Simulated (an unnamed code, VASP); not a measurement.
# Cross-check of FeSi2 (Linzhiite) between VASP and the unnamed code

Aim: how closely do two programs agree when they are given the same cell, functional and k mesh? The cell is taken from a series of runs on this material, whose earlier steps may have relaxed, scaled, displaced or heated it; both programs get it as it stands.

Main program and level: unnamed code; plane waves, with VASP 6.6.1 beside it; PBEsol.

## (1) The structure

It takes space group P4/mmm (No. 123, tetragonal). The conventional cell has a = 2.622 Å, b = 2.622 Å, c = 5.152 Å, α = 90.00°, β = 90.00°, γ = 90.00°. Nearest to Si lie 4 Fe at 2.33 Å and 1 Si at 2.33 Å. Fe has 8 Si at 2.33 Å nearest. Farther neighbours are not listed.

Coordinates:

```
Si Fe
1.0
     2.62231    0.00000    0.00000
     0.00000    2.62231    0.00000
     0.00000    0.00000    5.15208
Si Fe
2 1
Direct
  0.50000 0.50000 0.27384
  0.50000 0.50000 0.72616
  0.00000 0.00000 0.00000
```

## (2) VASP: zone-centre phonons, PBEsol

Second derivatives magnify differences that forces hide, and they need a tight electronic threshold.

Lines of VASP's logs that name or quote its potential files are left out.

Contents of INCAR:

```
SYSTEM = FeSi2
PREC = Accurate
ENCUT = 600
EDIFF = 1E-08
NELM = 120
ISMEAR = 1
SIGMA = 0.2
LREAL = .FALSE.
ALGO = Normal
GGA = PS
NBANDS = 14
LASPH = .TRUE.
LORBIT = 11
LWAVE = .FALSE.
LCHARG = .FALSE.
ISIF = 2
IBRION = 8
GGA_COMPAT = .FALSE.
KPAR = 2
```

Contents of POSCAR:

```
FeSi2
1.0
    2.6223075459      0.0000000000      0.0000000000
    0.0000000000      2.6223075459      0.0000000000
    0.0000000000      0.0000000000      5.1520841680
Si Fe
2 1
Direct
    0.5000000000      0.5000000000      0.2738374136
    0.5000000000      0.5000000000      0.7261625864
    0.0000000000      0.0000000000      0.0000000000
```

Contents of KPOINTS:

```
Automatic mesh
0
Gamma
16 16 8
0 0 0
```

PAW data sets: Si and Fe (PBE family, release 64).

Launch:

```
$ mpirun -np 2 vasp_std
```

Numbers of over 12 decimals in the logs are rounded to 6 here.

The program printed:

```text
[banner, memory and clock lines left out]
running    2 mpi-ranks, on    1 nodes
 distrk:  each k-point on    1 cores,    2 groups
 distr:  one band on    1 cores,    1 groups

 POSCAR found type information on POSCAR SiFe
 POSCAR found :  2 types and       3 ions
|                                                                             |
|               ----> ADVICE to this user running VASP <----                  |
|                                                                             |
|     You enforced a specific xc type in the INCAR file but a different       |
|     [... a line on the potential file left out ...]
|     I HOPE YOU KNOW WHAT YOU ARE DOING!                                     |
|                                                                             |

 LDA part: xc-table for (Slater+PW92), standard interpolation
 POSCAR, INCAR and KPOINTS ok, starting setup
 FFT: planning ... GRIDC
 FFT: planning ... GRID_SOFT
 FFT: planning ... GRID
 WAVECAR not read
 entering main loop
       N       E                     dE             d eps       ncg     rms          rms(c)
DAV:   1     0.679579032006E+02    0.67958E+02   -0.78988E+03  6340   0.131E+03
DAV:   2    -0.193265690747E+02   -0.87284E+02   -0.77601E+02  6458   0.233E+02
DAV:   3    -0.235579566093E+02   -0.42314E+01   -0.40570E+01  8484   0.568E+01
DAV:   4    -0.236580777053E+02   -0.10012E+00   -0.99679E-01  7296   0.802E+00
DAV:   5    -0.236606484001E+02   -0.25707E-02   -0.25703E-02  8450   0.138E+00    0.182E+01
DAV:   6    -0.258638895013E+02   -0.22032E+01   -0.17721E+01  8084   0.998E+01    0.174E+01
DAV:   7    -0.221158873214E+02    0.37480E+01   -0.14440E+01  8506   0.896E+01    0.579E+00
DAV:   8    -0.219403843901E+02    0.17550E+00   -0.59373E-01  8794   0.103E+01    0.180E+00
DAV:   9    -0.219106752535E+02    0.29709E-01   -0.67757E-02  8830   0.523E+00    0.671E-01
DAV:  10    -0.219090295528E+02    0.16457E-02   -0.43367E-03  7586   0.573E-01    0.986E-02
DAV:  11    -0.219090120454E+02    0.17507E-04   -0.26205E-04  8010   0.165E-01    0.573E-02
DAV:  12    -0.219090046912E+02    0.73543E-05   -0.25808E-05  8074   0.627E-02    0.275E-02
DAV:  13    -0.219090036895E+02    0.10017E-05   -0.70115E-06  8030   0.315E-02    0.996E-03
DAV:  14    -0.219090034628E+02    0.22667E-06   -0.58273E-07  8960   0.114E-02    0.355E-03
DAV:  15    -0.219090034739E+02   -0.11119E-07   -0.15210E-07  7976   0.371E-03    0.129E-03
DAV:  16    -0.219090034706E+02    0.33398E-08   -0.78537E-09  4476   0.178E-03
   1 F= -.21909003E+02 E0= -.21909024E+02  d E =0.608798E-04
 Linear response reoptimize wavefunctions to high precision
DAV:   1    -0.219090034659E+02    0.47111E-08   -0.33295E-09  7020   0.530E-04
DAV:   2    -0.219090034659E+02   -0.13301E-10   -0.25712E-10  3912   0.166E-04
 Linear response DOF=           4
 Linear response progress:
  Degree of freedom:   1/  4
       N       E                     dE             d eps       ncg     rms          rms(c)
RMM:   1    -0.119288097266E-01   -0.11929E-01   -0.15014E-03 36202   0.856E-01
RMM:   2    -0.111329995573E-01    0.79581E-03   -0.34063E-04 22175   0.388E-01    0.683E-02
RMM:   3    -0.112045087573E-01   -0.71509E-04   -0.24681E-04 27235   0.123E-01    0.383E-02
RMM:   4    -0.113067833599E-01   -0.10227E-03   -0.31189E-05 25347   0.511E-02    0.545E-03
RMM:   5    -0.113076047916E-01   -0.82143E-06   -0.57452E-06 28595   0.161E-02    0.299E-03
RMM:   6    -0.112870843803E-01    0.20520E-04   -0.98877E-07 26962   0.776E-03    0.116E-03
RMM:   7    -0.112945211956E-01   -0.74368E-05    0.30440E-08 26313   0.316E-03    0.257E-04
RMM:   8    -0.112945394747E-01   -0.18279E-07    0.19925E-08 28005   0.944E-04    0.171E-04
RMM:   9    -0.112945258219E-01    0.13653E-07   -0.24526E-09 24375   0.370E-04    0.431E-05
RMM:  10    -0.112944550134E-01    0.70809E-07   -0.47328E-11 28673   0.126E-04    0.159E-05
RMM:  11    -0.112945068933E-01   -0.51880E-07   -0.34990E-10 28179   0.380E-05    0.578E-06
RMM:  12    -0.112944884136E-01    0.18480E-07   -0.17488E-09 26331   0.209E-05    0.249E-06
RMM:  13    -0.112944852673E-01    0.31463E-08   -0.95571E-10 29484   0.135E-05    0.497E-07
 first order change of Fermi-energy   0.31110E-04
 force on displaced ion       1 direction 1 :  -5.356   0.000   0.001
 Linear response progress:
  Degree of freedom:   2/  4
       N       E                     dE             d eps       ncg     rms          rms(c)
RMM:   1    -0.350772868924E-01   -0.35077E-01    0.10195E-01 14395   0.172E+00
RMM:   2    -0.324743651021E-01    0.26029E-02   -0.17331E-03  8655   0.666E-01    0.185E-01
RMM:   3    -0.327900822986E-01   -0.31572E-03   -0.14386E-03  7991   0.471E-01    0.225E-01
RMM:   4    -0.324800763972E-01    0.31001E-03   -0.62721E-04  7462   0.363E-01    0.749E-02
RMM:   5    -0.325916479854E-01   -0.11157E-03   -0.16554E-04 10163   0.921E-02    0.250E-02
RMM:   6    -0.326121451171E-01   -0.20497E-04   -0.12712E-05  9957   0.272E-02    0.931E-03
RMM:   7    -0.326233717415E-01   -0.11227E-04   -0.20710E-06  9027   0.157E-02    0.164E-03
RMM:   8    -0.326219910620E-01    0.13807E-05   -0.58572E-07 10426   0.630E-03    0.709E-04
RMM:   9    -0.326213439447E-01    0.64712E-06   -0.67592E-08 10525   0.176E-03    0.431E-04
RMM:  10    -0.326212580914E-01    0.85853E-07   -0.69772E-09 10578   0.498E-04    0.840E-05
RMM:  11    -0.326212569832E-01    0.11082E-08    0.22197E-09  9655   0.214E-04    0.259E-05
 first order change of Fermi-energy  -0.15320E+00
 force on displaced ion       1 direction 3 :  -0.000   0.000 -20.107
 Linear response progress:
  Degree of freedom:   3/  4
       N       E                     dE             d eps       ncg     rms          rms(c)
RMM:   1    -0.164482461912E+00   -0.16448E+00   -0.83776E-02 18662   0.262E+00
RMM:   2    -0.164409486453E+00    0.72975E-04   -0.21161E-03 15417   0.552E-01    0.222E-01
RMM:   3    -0.164176949767E+00    0.23254E-03   -0.35472E-04 17903   0.134E-01    0.133E-01
RMM:   4    -0.164617098193E+00   -0.44015E-03   -0.38736E-04 18132   0.142E-01    0.103E-02
RMM:   5    -0.164555236952E+00    0.61861E-04   -0.82036E-06 18429   0.249E-02    0.655E-03
RMM:   6    -0.164542146292E+00    0.13091E-04   -0.10065E-06 15246   0.131E-02    0.563E-03
RMM:   7    -0.164534949945E+00    0.71963E-05   -0.33546E-07 14610   0.910E-03    0.672E-04
RMM:   8    -0.164530145141E+00    0.48048E-05   -0.10201E-07 19135   0.225E-03    0.292E-04
RMM:   9    -0.164529751310E+00    0.39383E-06   -0.97396E-09 18044   0.705E-04    0.163E-04
RMM:  10    -0.164528651116E+00    0.11002E-05   -0.22437E-09 17399   0.345E-04    0.369E-05
RMM:  11    -0.164528699245E+00   -0.48130E-07   -0.20460E-09 19474   0.128E-04    0.118E-05
RMM:  12    -0.164528801774E+00   -0.10253E-06   -0.20930E-09 19577   0.496E-05    0.310E-06
RMM:  13    -0.164528777100E+00    0.24674E-07   -0.21045E-09 19785   0.273E-05    0.833E-07
RMM:  14    -0.164528781274E+00   -0.41745E-08   -0.33050E-09 17986   0.227E-05    0.206E-07
 first order change of Fermi-energy   0.38996E-03
 force on displaced ion       3 direction 1 :  -9.759  -0.000   0.000
 Linear response progress:
  Degree of freedom:   4/  4
       N       E                     dE             d eps       ncg     rms          rms(c)
RMM:   1    -0.189490497888E+00   -0.18949E+00   -0.10023E-01 11437   0.244E+00
RMM:   2    -0.182416220703E+00    0.70743E-02   -0.31071E-03  8020   0.788E-01    0.240E-01
RMM:   3    -0.181383485397E+00    0.10327E-02   -0.19762E-03  9852   0.310E-01    0.127E-01
RMM:   4    -0.181527448814E+00   -0.14396E-03   -0.39555E-04 10201   0.110E-01    0.613E-02
RMM:   5    -0.181831085035E+00   -0.30364E-03   -0.12533E-04  9686   0.894E-02    0.950E-03
RMM:   6    -0.181841295593E+00   -0.10211E-04   -0.66096E-06  8661   0.276E-02    0.720E-03
RMM:   7    -0.181843197707E+00   -0.19021E-05   -0.25094E-06  9181   0.143E-02    0.290E-03
RMM:   8    -0.181826448723E+00    0.16749E-04   -0.64946E-07 10051   0.525E-03    0.650E-04
RMM:   9    -0.181827135368E+00   -0.68664E-06   -0.80425E-08 10013   0.212E-03    0.514E-04
RMM:  10    -0.181826216309E+00    0.91906E-06   -0.10356E-08 10692   0.560E-04    0.266E-04
RMM:  11    -0.181826235929E+00   -0.19620E-07   -0.61183E-09 10376   0.377E-04    0.505E-05
RMM:  12    -0.181826373851E+00   -0.13792E-06   -0.10891E-09 10677   0.142E-04    0.178E-05
RMM:  13    -0.181826355024E+00    0.18827E-07   -0.74988E-10 10624   0.576E-05    0.756E-06
RMM:  14    -0.181826370572E+00   -0.15548E-07   -0.82078E-10 11049   0.274E-05    0.112E-06
RMM:  15    -0.181826373296E+00   -0.27245E-08   -0.86189E-10 10004   0.216E-05    0.535E-07
 first order change of Fermi-energy   0.25630E-02
 force on displaced ion       3 direction 3 :   0.000  -0.000 -14.413
 Linear response finished
```

OUTCAR, selected parts (step 2):

```text
ion  position               nearest neighbor table
   1  0.500  0.500  0.274-   3 2.33   3 2.33   3 2.33   3 2.33   2 2.33   2 2.82
   2  0.500  0.500  0.726-   3 2.33   3 2.33   3 2.33   3 2.33   1 2.33   1 2.82
   3  0.000  0.000  0.000-   1 2.33   2 2.33   1 2.33   2 2.33   1 2.33   2 2.33   1 2.33   2 2.33

  LATTYP: Found a simple tetragonal cell.
 ALAT       =     2.6223075459
 C/A-ratio  =     1.9647139315

 Subroutine GETGRP returns: Found 16 space group operations
 (whereof 16 operations were pure point group operations)

The static configuration has the point symmetry D_4h.

 Found    225 irreducible k-points:

   k-points           NKPTS =    225   k-points in BZ     NKDIM =    225   number of bands    NBANDS=     14

   dimension x,y,z NGX =    24 NGY =   24 NGZ =   42
   dimension x,y,z NGXF=    48 NGYF=   48 NGZF=   84

   ENCUT  =  600.0 eV  44.10 Ry    6.64 a.u.   5.24  5.24 10.29*2*pi/ulx,y,z

   NELECT =      16.0000    total number of electrons

 k-points in reciprocal lattice and weights: Automatic mesh
   0.00000000  0.00000000  0.00000000       0.000
   0.06250000  0.00000000  0.00000000       0.002
   0.12500000  0.00000000  0.00000000       0.002
   0.18750000  0.00000000  0.00000000       0.002
   0.25000000  0.00000000  0.00000000       0.002
   0.31250000  0.00000000  0.00000000       0.002
   0.37500000  0.00000000  0.00000000       0.002
   0.43750000  0.00000000  0.00000000       0.002
   0.50000000  0.00000000  0.00000000       0.001
[...]
0.50000000  0.43750000  0.50000000       0.002
   0.50000000  0.50000000  0.50000000       0.000

 average (electrostatic) potential at core
       1 -79.1355       2 -79.1355       3 -38.7449

  Total        2.0755094      2.0755094      0.1209241      0.0000000      0.0000000      0.0000000
  in kB       93.8609790     93.8609790      5.4685644      0.0000000      0.0000000      0.0000000
  external PRESSURE =      64.3968408 kB  Pullay stress =       0.0000000 kB

  energy-cutoff  :      600.00
  volume of cell :       35.43
      direct lattice vectors                 reciprocal lattice vectors
     2.622307546  0.000000000  0.000000000     0.381343524  0.000000000  0.000000000
     0.000000000  2.622307546  0.000000000     0.000000000  0.381343524  0.000000000
     0.000000000  0.000000000  5.152084168     0.000000000  0.000000000  0.194096208

 POSITION                                       TOTAL-FORCE (eV/Angst)
 -----------------------------------------------------------------------------------
      1.31115      1.31115      1.41083         0.000000      0.000000      0.025239
      1.31115      1.31115      3.74125        -0.000000      0.000000     -0.025239
      0.00000      0.00000      0.00000         0.000000     -0.000000      0.000000
 -----------------------------------------------------------------------------------
    total drift:                               -0.000000      0.000000     -0.000000

 Eigenvectors and eigenvalues of the dynamical matrix
 ----------------------------------------------------

   1 f  =   16.947757 THz   106.485895 2PiTHz  565.316311 cm-1    70.090258 meV
             X         Y         Z           dx          dy          dz
      1.311154  1.311154  1.410833    -0.000000    0.000000   -0.707107
      1.311154  1.311154  3.741251     0.000000   -0.000000    0.707107
      0.000000  0.000000  0.000000     0.000000    0.000000    0.000000

   2 f  =   11.216143 THz    70.473108 2PiTHz  374.130274 cm-1    46.386221 meV
             X         Y         Z           dx          dy          dz
      1.311154  1.311154  1.410833     0.000000    0.000000   -0.499314
      1.311154  1.311154  3.741251     0.000000    0.000000   -0.499314
      0.000000  0.000000  0.000000     0.000000   -0.000000    0.708075

   3 f  =    9.229943 THz    57.993443 2PiTHz  307.877764 cm-1    38.171961 meV
             X         Y         Z           dx          dy          dz
      1.311154  1.311154  1.410833    -0.489518   -0.098535    0.000000
      1.311154  1.311154  3.741251    -0.489518   -0.098535   -0.000000
      0.000000  0.000000  0.000000     0.694122    0.139720    0.000000

   4 f  =    9.229943 THz    57.993443 2PiTHz  307.877764 cm-1    38.171961 meV
             X         Y         Z           dx          dy          dz
      1.311154  1.311154  1.410833    -0.098535    0.489518   -0.000000
      1.311154  1.311154  3.741251    -0.098535    0.489518   -0.000000
      0.000000  0.000000  0.000000     0.139720   -0.694122   -0.000000

   5 f  =    7.122624 THz    44.752767 2PiTHz  237.585167 cm-1    29.456793 meV
             X         Y         Z           dx          dy          dz
      1.311154  1.311154  1.410833     0.667932   -0.232091    0.000000
      1.311154  1.311154  3.741251    -0.667932    0.232091   -0.000000
      0.000000  0.000000  0.000000     0.000000    0.000000    0.000000

   6 f  =    7.122624 THz    44.752767 2PiTHz  237.585167 cm-1    29.456793 meV
             X         Y         Z           dx          dy          dz
      1.311154  1.311154  1.410833    -0.232091   -0.667932   -0.000000
      1.311154  1.311154  3.741251     0.232091    0.667932    0.000000
      0.000000  0.000000  0.000000    -0.000000   -0.000000   -0.000000

   7 f/i=    0.000795 THz     0.004997 2PiTHz    0.026530 cm-1     0.003289 meV
             X         Y         Z           dx          dy          dz
      1.311154  1.311154  1.410833    -0.000000   -0.000000   -0.500685
      1.311154  1.311154  3.741251    -0.000000   -0.000000   -0.500685
      0.000000  0.000000  0.000000    -0.000000   -0.000000   -0.706137

   8 f/i=    0.001062 THz     0.006674 2PiTHz    0.035431 cm-1     0.004393 meV
             X         Y         Z           dx          dy          dz
      1.311154  1.311154  1.410833    -0.343273    0.364454   -0.000000
      1.311154  1.311154  3.741251    -0.343273    0.364454   -0.000000
      0.000000  0.000000  0.000000    -0.484175    0.514050   -0.000000

   9 f/i=    0.001062 THz     0.006674 2PiTHz    0.035431 cm-1     0.004393 meV
             X         Y         Z           dx          dy          dz
      1.311154  1.311154  1.410833     0.364454    0.343273   -0.000000
      1.311154  1.311154  3.741251     0.364454    0.343273   -0.000000
      0.000000  0.000000  0.000000     0.514050    0.484175   -0.000000

 ELASTIC MODULI CONTR FROM IONIC RELAXATION (kBar)
 Direction    XX          YY          ZZ          XY          YZ          ZX
 --------------------------------------------------------------------------------
 XX        -161.3390   -161.3390     25.2315      0.0000      0.0000     -0.0000
 YY        -161.3390   -161.3390     25.2315      0.0000      0.0000     -0.0000
 ZZ          25.2315     25.2315     -3.9459      0.0000     -0.0000      0.0000
 XY           0.0000      0.0000      0.0000      0.0000      0.0000      0.0000
 YZ           0.0000      0.0000     -0.0000      0.0000   -636.0338     -0.0000
 ZX          -0.0000     -0.0000      0.0000      0.0000     -0.0000   -507.3821
 --------------------------------------------------------------------------------
```

This run has no spin polarisation, so a moment on Fe, if there is one, isn't seen.

(Part 1 of 2 ends here.)

[Lines on the potential files, build, host, timing and source positions are cut from VASP's logs without a mark.]

[Logs are printed without paths, hosts, clocks, repeated set-up lines and the standing remarks that a program may print on its own settings, such as how far it seeks lower states.]

[Hosts, paths, dates, database ids (printed as entryN), source tags and the programs' standing remarks are cut or masked in the printed files.]

[VASP runs that did not converge can be left out without a line of their own.]
